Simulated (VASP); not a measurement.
# Mo2WS6 (P-62m) in VASP: single point with PBE

Aim: the single point of Mo2WS6 with PBE.

Program: VASP 6.6.1. These are calculated values, not measurements. Logs are shortened: lines on timing, memory, paths and dates and some standing lists are left out, and cuts for length are marked.

### Step 1. The cell of the first run

Symmetry: P-62m, No. 189, hexagonal system. Conventional cell: a = 5.520 Å, b = 5.520 Å, c = 7.892 Å, α = 90.00°, β = 90.00°, γ = 120.00°. Mo (site symmetry -6) has 6 S at 2.42 Å and 3 Mo at 3.19 Å and 3 W at 3.19 Å within 3.2 Å. Within 3.2 Å of W (site symmetry -62m) lie 6 S at 2.41 Å and 6 Mo at 3.19 Å. S (site symmetry m) has 1 W at 2.41 Å and 2 Mo at 2.42 Å and 7 S at 3.13 to 3.19 Å within 3.2 Å.

### Step 2. Single point, PBE, collinear spin

Input file INCAR:

```
SYSTEM = Mo2WS6
PREC = Accurate
ENCUT = 500
EDIFF = 1E-6
ISMEAR = 0
SIGMA = 0.1
LREAL = .False.
LASPH = .True.
NELM = 200
ALGO = Normal
ISIF = 2
LWAVE = .False.
LCHARG = .False.
ISPIN = 2
MAGMOM = 1 1 0 0 0 0 0 0 0
LORBIT = 11
LMAXMIX = 4
GGA = PE
NBANDS = 53
GGA_COMPAT = .False.
```

Input file KPOINTS:

```
regular mesh
0
Gamma
  6 6 2
  0 0 0
```

Input file POSCAR:

```
Mo2WS6
1.0
    5.5199669965      0.0000000038      0.0000000000
   -2.7599835016      4.7804316451      0.0000000000
    0.0000000000      0.0000000000      7.8924044443
Mo W S
2 1 6
Direct
    0.3333333333      0.6666666667      0.0000000000
    0.6666666667      0.3333333333      0.0000000000
    0.0000000000      0.0000000000      0.0000000000
    0.3328122988      0.0000000000      0.1982148611
    0.0000000000      0.3328122988      0.1982148611
    0.6671877012      0.6671877012      0.1982148611
    0.3328122988      0.0000000000      0.8017851389
    0.0000000000      0.3328122988      0.8017851389
    0.6671877012      0.6671877012      0.8017851389
```

Potentials or basis: VASP PAW PBE potentials, release 64 (Mo_sv, W_sv, S).

The run is started by

```
$ cat potpaw_PBE.64/Mo_sv/POTCAR potpaw_PBE.64/W_sv/POTCAR potpaw_PBE.64/S/POTCAR > POTCAR
$ mpirun -np 1 vasp_std > vasp.out
```

OUTCAR:

```text
SYSTEM = Mo2WS6
   PREC = Accurate
   ENCUT = 500
   EDIFF = 1E-6
   ISMEAR = 0
   LREAL = .False.
   LASPH = .True.
   NELM = 200
   ISIF = 2
   ISPIN = 2
   LORBIT = 11
   GGA = PE

 ion  position               nearest neighbor table
   1  0.333  0.667  0.000-   4 2.42   7 2.42   5 2.42   8 2.42   6 2.42   9 2.42   2 3.19   2 3.19
                             3 3.19   3 3.19   3 3.19   2 3.19
   2  0.667  0.333  0.000-   5 2.42   8 2.42   7 2.42   4 2.42   6 2.42   9 2.42   1 3.19   1 3.19
                             3 3.19   3 3.19   3 3.19   1 3.19
   3  0.000  0.000  0.000-   6 2.41   9 2.41   7 2.41   4 2.41   8 2.41   5 2.41   1 3.19   2 3.19
                             2 3.19   1 3.19   2 3.19   1 3.19
   4  0.333  0.000  0.198-   3 2.41   1 2.42   2 2.42
   5  0.000  0.333  0.198-   3 2.41   2 2.42   1 2.42
   6  0.667  0.667  0.198-   3 2.41   1 2.42   2 2.42
   7  0.333  0.000  0.802-   3 2.41   1 2.42   2 2.42
   8  0.000  0.333  0.802-   3 2.41   2 2.42   1 2.42
   9  0.667  0.667  0.802-   3 2.41   1 2.42   2 2.42

  LATTYP: Found a hexagonal cell.
 ALAT       =     5.5199669965
 C/A-ratio  =     1.4297919624

  Lattice vectors:

 A1 = (   5.5199669965,   0.0000000038,   0.0000000000)
 A2 = (  -2.7599835016,   4.7804316451,   0.0000000000)
 A3 = (   0.0000000000,   0.0000000000,   7.8924044443)

Analysis of symmetry for initial positions (statically):
=====================================================================
 Subroutine PRICEL returns:
 Original cell was already a primitive cell.

 Routine SETGRP: Setting up the symmetry group for a
 hexagonal supercell.

 Subroutine GETGRP returns: Found 12 space group operations
 (whereof 12 operations were pure point group operations)
 out of a pool of 24 trial point group operations.

The static configuration has the point symmetry D_3h.

Analysis of symmetry for dynamics (positions and initial velocities):
=====================================================================
 Subroutine PRICEL returns:
 Original cell was already a primitive cell.

 Routine SETGRP: Setting up the symmetry group for a
 hexagonal supercell.

 Subroutine GETGRP returns: Found 12 space group operations
 (whereof 12 operations were pure point group operations)
 out of a pool of 24 trial point group operations.

The dynamic configuration has the point symmetry D_3h.

Analysis of structural, dynamic, and magnetic symmetry:
=====================================================================
 Subroutine PRICEL returns:
 Original cell was already a primitive cell.

 Routine SETGRP: Setting up the symmetry group for a
 hexagonal supercell.

 Subroutine GETGRP returns: Found 12 space group operations
 (whereof 12 operations were pure point group operations)
 out of a pool of 24 trial point group operations.

The overall configuration has the point symmetry D_3h.

 Subroutine INISYM returns: Found 12 space group operations
 (whereof 12 operations are pure point group operations),
 and found     1 'primitive' translations

----------------------------------------------------------------------------------------

                                     Primitive cell

  volume of cell :     208.2634

  direct lattice vectors                    reciprocal lattice vectors
     5.519966997  0.000000004  0.000000000     0.181160503  0.104593066  0.000000000
    -2.759983502  4.780431645  0.000000000    -0.000000000  0.209186131  0.000000000
     0.000000000  0.000000000  7.892404444     0.000000000  0.000000000  0.126704100

  length of vectors
     5.519966997  5.519966997  7.892404444     0.209186131  0.209186131  0.126704100

  position of ions in fractional coordinates (direct lattice)
     0.333333333  0.666666667  0.000000000
     0.666666667  0.333333333  0.000000000
     0.000000000  0.000000000  0.000000000
     0.332812299  0.000000000  0.198214861
     0.000000000  0.332812299  0.198214861
     0.667187701  0.667187701  0.198214861
     0.332812299  0.000000000  0.801785139
     0.000000000  0.332812299  0.801785139
     0.667187701  0.667187701  0.801785139

  ion indices of the primitive-cell ions
   primitive index   ion index
                 1           1
                 2           2
                 3           3
                 4           4
                 5           5
                 6           6
                 7           7
                 8           8
                 9           9

----------------------------------------------------------------------------------------

 KPOINTS: regular mesh

Automatic generation of k-mesh.
 Grid dimensions read from file:
 generate k-points for:    6    6    2

 Generating k-lattice:

  Cartesian coordinates                     Fractional coordinates (reciprocal lattice)
     0.030193417  0.017432178  0.000000000     0.166666667  0.000000000  0.000000000
    -0.000000000  0.034864355  0.000000000     0.000000000  0.166666667  0.000000000
     0.000000000  0.000000000  0.063352050     0.000000000  0.000000000  0.500000000

  Length of vectors
     0.034864355  0.034864355  0.063352050

  Shift w.r.t. Gamma in fractional coordinates (k-lattice)
     0.000000000  0.000000000  0.000000000

 Subroutine IBZKPT returns following result:
 ===========================================

 Found     14 irreducible k-points:

 Following reciprocal coordinates:
            Coordinates               Weight
  0.000000  0.000000  0.000000      1.000000
  0.166667 -0.000000  0.000000      6.000000
  0.333333 -0.000000  0.000000      6.000000
  0.500000 -0.000000  0.000000      3.000000
  0.166667  0.166667  0.000000      6.000000
  0.333333  0.166667  0.000000     12.000000
  0.333333  0.333333  0.000000      2.000000
  0.000000  0.000000  0.500000      1.000000
  0.166667 -0.000000  0.500000      6.000000
  0.333333 -0.000000  0.500000      6.000000
  0.500000 -0.000000  0.500000      3.000000
  0.166667  0.166667  0.500000      6.000000
  0.333333  0.166667  0.500000     12.000000
  0.333333  0.333333  0.500000      2.000000
   k-points           NKPTS =     14   k-points in BZ     NKDIM =     14   number of bands    NBANDS=     53
   number of dos      NEDOS =    301   number of ions     NIONS =      9
   total plane-waves  NPLWV =  96000
   dimension x,y,z NGX =    40 NGY =   40 NGZ =   60
   dimension x,y,z NGXF=    80 NGYF=   80 NGZF=  120
   ions per type =               2   1   6
   NGX,Y,Z   is equivalent  to a cutoff of  12.05, 12.05, 12.64 a.u.
   NGXF,Y,Z  is equivalent  to a cutoff of  24.09, 24.09, 25.28 a.u.
 SYSTEM =  Mo2WS6
   PREC   = accura    normal or accurate (medium, high low for compatibility)
   ISTART =      0    job   : 0-new  1-cont  2-samecut
   ICHARG =      2    charge: 1-file 2-atom 10-const
   ISPIN  =      2    spin polarized calculation?
   LNONCOLLINEAR =      F non collinear calculations
   LSORBIT =      F    spin-orbit coupling
   LASPH  =      T    aspherical Exc in radial PAW
   ENCUT  =  500.0 eV  36.75 Ry    6.06 a.u.  10.06 10.06 14.39*2*pi/ulx,y,z
   NELM   =    200;   NELMIN=  2; NELMDL= -5     # of ELM steps
   EDIFF  = 0.1E-05   stopping-criterion for ELM
   LREAL  =      F    real-space projection
   EDIFFG = 0.1E-04   stopping-criterion for IOM
   NSW    =      0    number of steps for IOM
   IBRION =     -1    ionic relax: 0-MD 1-quasi-New 2-CG
   NFREE  =      0    steps in history (QN), initial steepest desc. (CG)
   ISIF   =      2    stress and relaxation
   ISYM   =      2    0-nonsym 1-usesym 2-fastsym
   POTIM  = 0.5000    time-step for ionic-motion
   TEBEG  =    0.0;   TEEND  =   0.0 temperature during run
   PSTRESS=    0.0 pullay stress
   NELECT =      78.0000    total number of electrons
   NUPDOWN=      -1.0000    fix difference up-down
   EMIN   =  10.00;   EMAX   =-10.00  energy-range for DOS
   EFERMI =   0.00;   METHOD = LEGACY
   ISMEAR =     0;   SIGMA  =   0.10  broadening in eV -4-tet -1-fermi 0-gaus
   EFERMI_NEDOS =   21; number of points for ismear=-14 and -15
   IALGO  =     38    algorithm
   IMIX   =      4    mixing-type and parameters
     AMIX     =   0.40;   BMIX     =  1.00
     AMIX_MAG =   1.60;   BMIX_MAG =  1.00
  volume/ion in A,a.u.               =      23.14       156.16
  Fermi-wavevector in a.u.,A,eV,Ry     =   1.180054  2.229980 18.946501  1.392529
  Thomas-Fermi vector in A             =   2.316354
   LORBIT       =     11    0 simple, 1 ext, 2 COOP (PROOUT), +10 PAW based schemes
   GGA     = PE    functional components
   LHFCALC =     F    Hartree Fock is set to
   AEXX    =    0.0000 exact exchange contribution
   IVDW    =     0    specifies the selected vdW correction
   LEPSILON=     F    determine dielectric tensor
   LRPA    =     F    only Hartree local field effects (RPA)
 spin polarized calculation
 Gauss-broadening in eV      SIGMA  =   0.10
  energy-cutoff  :      500.00
  volume of cell :      208.26
 maximum number of plane-waves:      5310
   NGX = 21   NGY = 21   NGZ = 29

 number of electron      77.9999997 magnetization       0.0001806

 number of electron      77.9999997 magnetization      -0.0001241

 Free energy of the ion-electron system (eV)
  ---------------------------------------------------
  ext. energy  EPLUGINS =         0.00000000
  ---------------------------------------------------
  free energy    TOTEN  =       -67.41378708 eV

  energy without entropy =      -67.41378708  energy(sigma->0) =      -67.41378708

 E-fermi :   4.7159     XC(G=0):  -9.0113

 val. band max:        4.0302293219   @ k =   0.0000   0.0000   0.5000
 cond. band min:       5.5248877389   @ k =   0.0000   0.0000   0.0000
 fundamental gap:      1.4946584170
 Fermi energy:         4.7158902157

 spin component 1

 k-point     1 :       0.0000    0.0000    0.0000
  band No.  band energies     occupation
      1     -70.0679      1.00000
      2     -56.9514      1.00000
      3     -56.9238      1.00000
      4     -34.3143      1.00000
      5     -34.3143      1.00000
      6     -34.2633      1.00000
[... 43 lines left out ...]
     50       9.0846      0.00000
     51       9.0846      0.00000
[... 700 lines left out ...]
     50       8.2800      0.00000
     51       8.2800      0.00000
 Fermi energy:         4.7158902157

 spin component 2

 k-point     1 :       0.0000    0.0000    0.0000
  band No.  band energies     occupation
      1     -70.0679      1.00000
      2     -56.9514      1.00000
      3     -56.9238      1.00000
      4     -34.3143      1.00000
      5     -34.3143      1.00000
      6     -34.2633      1.00000
[... 43 lines left out ...]
     50       9.0846      0.00000
     51       9.0846      0.00000
[... 700 lines left out ...]
     50       8.2800      0.00000
     51       8.2800      0.00000
 [bands above 51 left out]

------------------------ aborting loop because EDIFF is reached ----------------------------------------

  FORCE on cell =-STRESS in cart. coord.  units (eV):
  Direction    XX          YY          ZZ          XY          YZ          ZX
  --------------------------------------------------------------------------------------
  -------------------------------------------------------------------------------------
  Total       -0.0650802     -0.0650802     -0.0815488      0.0000000     -0.0000000      0.0000000
  in kB       -0.5006639     -0.5006639     -0.6273578      0.0000000     -0.0000000      0.0000000
  external PRESSURE =      -0.5428952 kB  Pullay stress =       0.0000000 kB

 VOLUME and BASIS-vectors are now :
 -----------------------------------------------------------------------------
  energy-cutoff  :      500.00
  volume of cell :      208.26
      direct lattice vectors                 reciprocal lattice vectors
     5.519966997  0.000000004  0.000000000     0.181160503  0.104593066  0.000000000
    -2.759983502  4.780431645  0.000000000    -0.000000000  0.209186131  0.000000000
     0.000000000  0.000000000  7.892404444     0.000000000  0.000000000  0.126704100

 POSITION                                       TOTAL-FORCE (eV/Angst)
 -----------------------------------------------------------------------------------
     -0.00000      3.18695      0.00000         0.000000     -0.000000     -0.000000
      2.75998      1.59348      0.00000         0.000000     -0.000000     -0.000000
      0.00000      0.00000      0.00000         0.000000     -0.000000     -0.000000
      1.83711      0.00000      1.56439         0.007740      0.000000      0.000408
     -0.91856      1.59099      1.56439        -0.003870      0.006703      0.000408
      1.84143      3.18945      1.56439        -0.003870     -0.006703      0.000408
      1.83711      0.00000      6.32801         0.007740      0.000000     -0.000408
     -0.91856      1.59099      6.32801        -0.003870      0.006703     -0.000408
      1.84143      3.18945      6.32801        -0.003870     -0.006703     -0.000408
 -----------------------------------------------------------------------------------
    total drift:                               -0.000001     -0.000001      0.000000

  FREE ENERGIE OF THE ION-ELECTRON SYSTEM (eV)
  ---------------------------------------------------
  free  energy   TOTEN  =       -67.4137870816 eV

  energy  without entropy=      -67.4137870816  energy(sigma->0) =      -67.41378708

 total charge

# of ion       s       p       d       tot
------------------------------------------
    1        2.285   6.215   3.933  12.433
    2        2.285   6.215   3.933  12.433
    3        2.325   6.323   3.344  11.992
    4        1.361   2.345   0.000   3.706
    5        1.361   2.345   0.000   3.706
    6        1.361   2.345   0.000   3.706
    7        1.361   2.345   0.000   3.706
    8        1.361   2.345   0.000   3.706
    9        1.361   2.345   0.000   3.706
--------------------------------------------------
tot         15.061  32.825  11.211  59.096

 magnetization (x)

# of ion       s       p       d       tot
------------------------------------------
    1        0.000  -0.000  -0.000  -0.000
    2        0.000  -0.000  -0.000  -0.000
    3       -0.000  -0.000  -0.000  -0.000
    4       -0.000   0.000   0.000   0.000
    5       -0.000   0.000   0.000   0.000
    6       -0.000   0.000   0.000   0.000
    7       -0.000   0.000   0.000   0.000
    8       -0.000   0.000   0.000   0.000
    9       -0.000   0.000   0.000   0.000
--------------------------------------------------
tot         -0.000   0.000  -0.000  -0.000
```

Run time: 10 min. Hardware: 1 thread of Intel Xeon 8259CL, shared host; peak memory 0.5 GiB.

Results:

```
Free energy                                           : -67.4138 eV
Pressure                                              : -0.1 GPa
Largest force                                         : 0.008 eV/Å
Band gap on the k mesh                                : 1.49 eV
Net moment                                            : 0.00 μB per cell
Valence electrons inside the program's atomic spheres : Mo 12.43; W 11.99; S 3.71
```

Forces on the atoms (eV/Å):
```
Mo   0.000  0.000  0.000
Mo   0.000  0.000  0.000
W    0.000  0.000  0.000
S    0.008  0.000  0.000
S   -0.004  0.007  0.000
S   -0.004 -0.007  0.000
S    0.008  0.000  0.000
S   -0.004  0.007  0.000
S   -0.004 -0.007  0.000
```

Levels at points of the mesh, in eV from the valence-band top:
Spin up:
```csv
k point,band 35,band 36,band 37,band 38,band 39,band 40,band 41,band 42,band 43,band 44
"(0.00, 0.00, 0.00)",-1.65,-1.65,-0.25,-0.12,-0.12,1.49,1.72,2.64,2.64,2.88
"(0.50, 0.00, 0.00)",-1.19,-1.17,-0.93,-0.92,-0.86,1.74,1.76,2.26,2.37,2.58
"(0.00, 0.00, 0.50)",-1.65,-1.65,-0.11,-0.11,0.00,1.50,1.73,2.63,2.63,2.88
"(0.50, 0.00, 0.50)",-1.28,-1.18,-0.90,-0.90,-0.80,1.90,1.90,2.30,2.44,2.49
```
Spin down:
```csv
k point,band 36,band 37,band 38,band 39,band 40,band 41,band 42,band 43
"(0.00, 0.00, 0.00)",-1.65,-0.25,-0.12,-0.12,1.49,1.72,2.64,2.64
"(0.50, 0.00, 0.00)",-1.17,-0.93,-0.92,-0.86,1.74,1.75,2.26,2.37
"(0.00, 0.00, 0.50)",-1.65,-0.11,-0.11,0.00,1.50,1.73,2.63,2.63
"(0.50, 0.00, 0.50)",-1.18,-0.90,-0.90,-0.80,1.90,1.90,2.30,2.44
```

Caveat: spin-orbit coupling is left out, which moves the levels of the heavy elements; this functional lacks dispersion, which binds layers or chains, so the pressure and a relaxed spacing across them are unreliable. A k mesh can miss the band edges.
